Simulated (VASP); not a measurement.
**Ni (fcc): computed properties**

All values below come from LDA (Ceperley-Alder, Perdew-Zunger), VASP's LDA PAW potentials (set 64) (plane waves; VASP 6.6.1).

```json
{
  "space_group": "Fm-3m (225)",
  "cell": "a = 3.419 Å, b = 3.419 Å, c = 3.419 Å, α = 90.00°, β = 90.00°, γ = 90.00°",
  "volume_per_atom": "9.99 Å³/atom",
  "band gap (over mesh and band path)": "none (metal, semimetal or under 0.01 eV)",
  "cell_moment": "0.56 μB (primitive cell of one atom)",
  "band_gap_with_spin_orbit_coupling": "none (metallic)",
  "density": "9.75 g/cm³"
}
```

```xyz
1
Lattice="0.0000 1.7095 1.7095 1.7095 0.0000 1.7095 1.7095 1.7095 0.0000" Properties=species:S:1:pos:R:3 pbc="T T T"
Ni     0.0000     0.0000     0.0000
```
Starting moments (μB, in the order of the record's atoms Ni): 0.6.

Measured: a 3.508 Å at 0 K (computed value off by -2.5 %), as given by Daniel Mejia-Rodriguez et al., Physical Review B (2018), arXiv:1807.09216 [static lattice: zero-point anharmonic expansion removed].

The compound is Ni in the fcc structure. It was relaxed first, which changed the volume by -8 %. Symmetry was kept, so distortions that lower it aren't found.
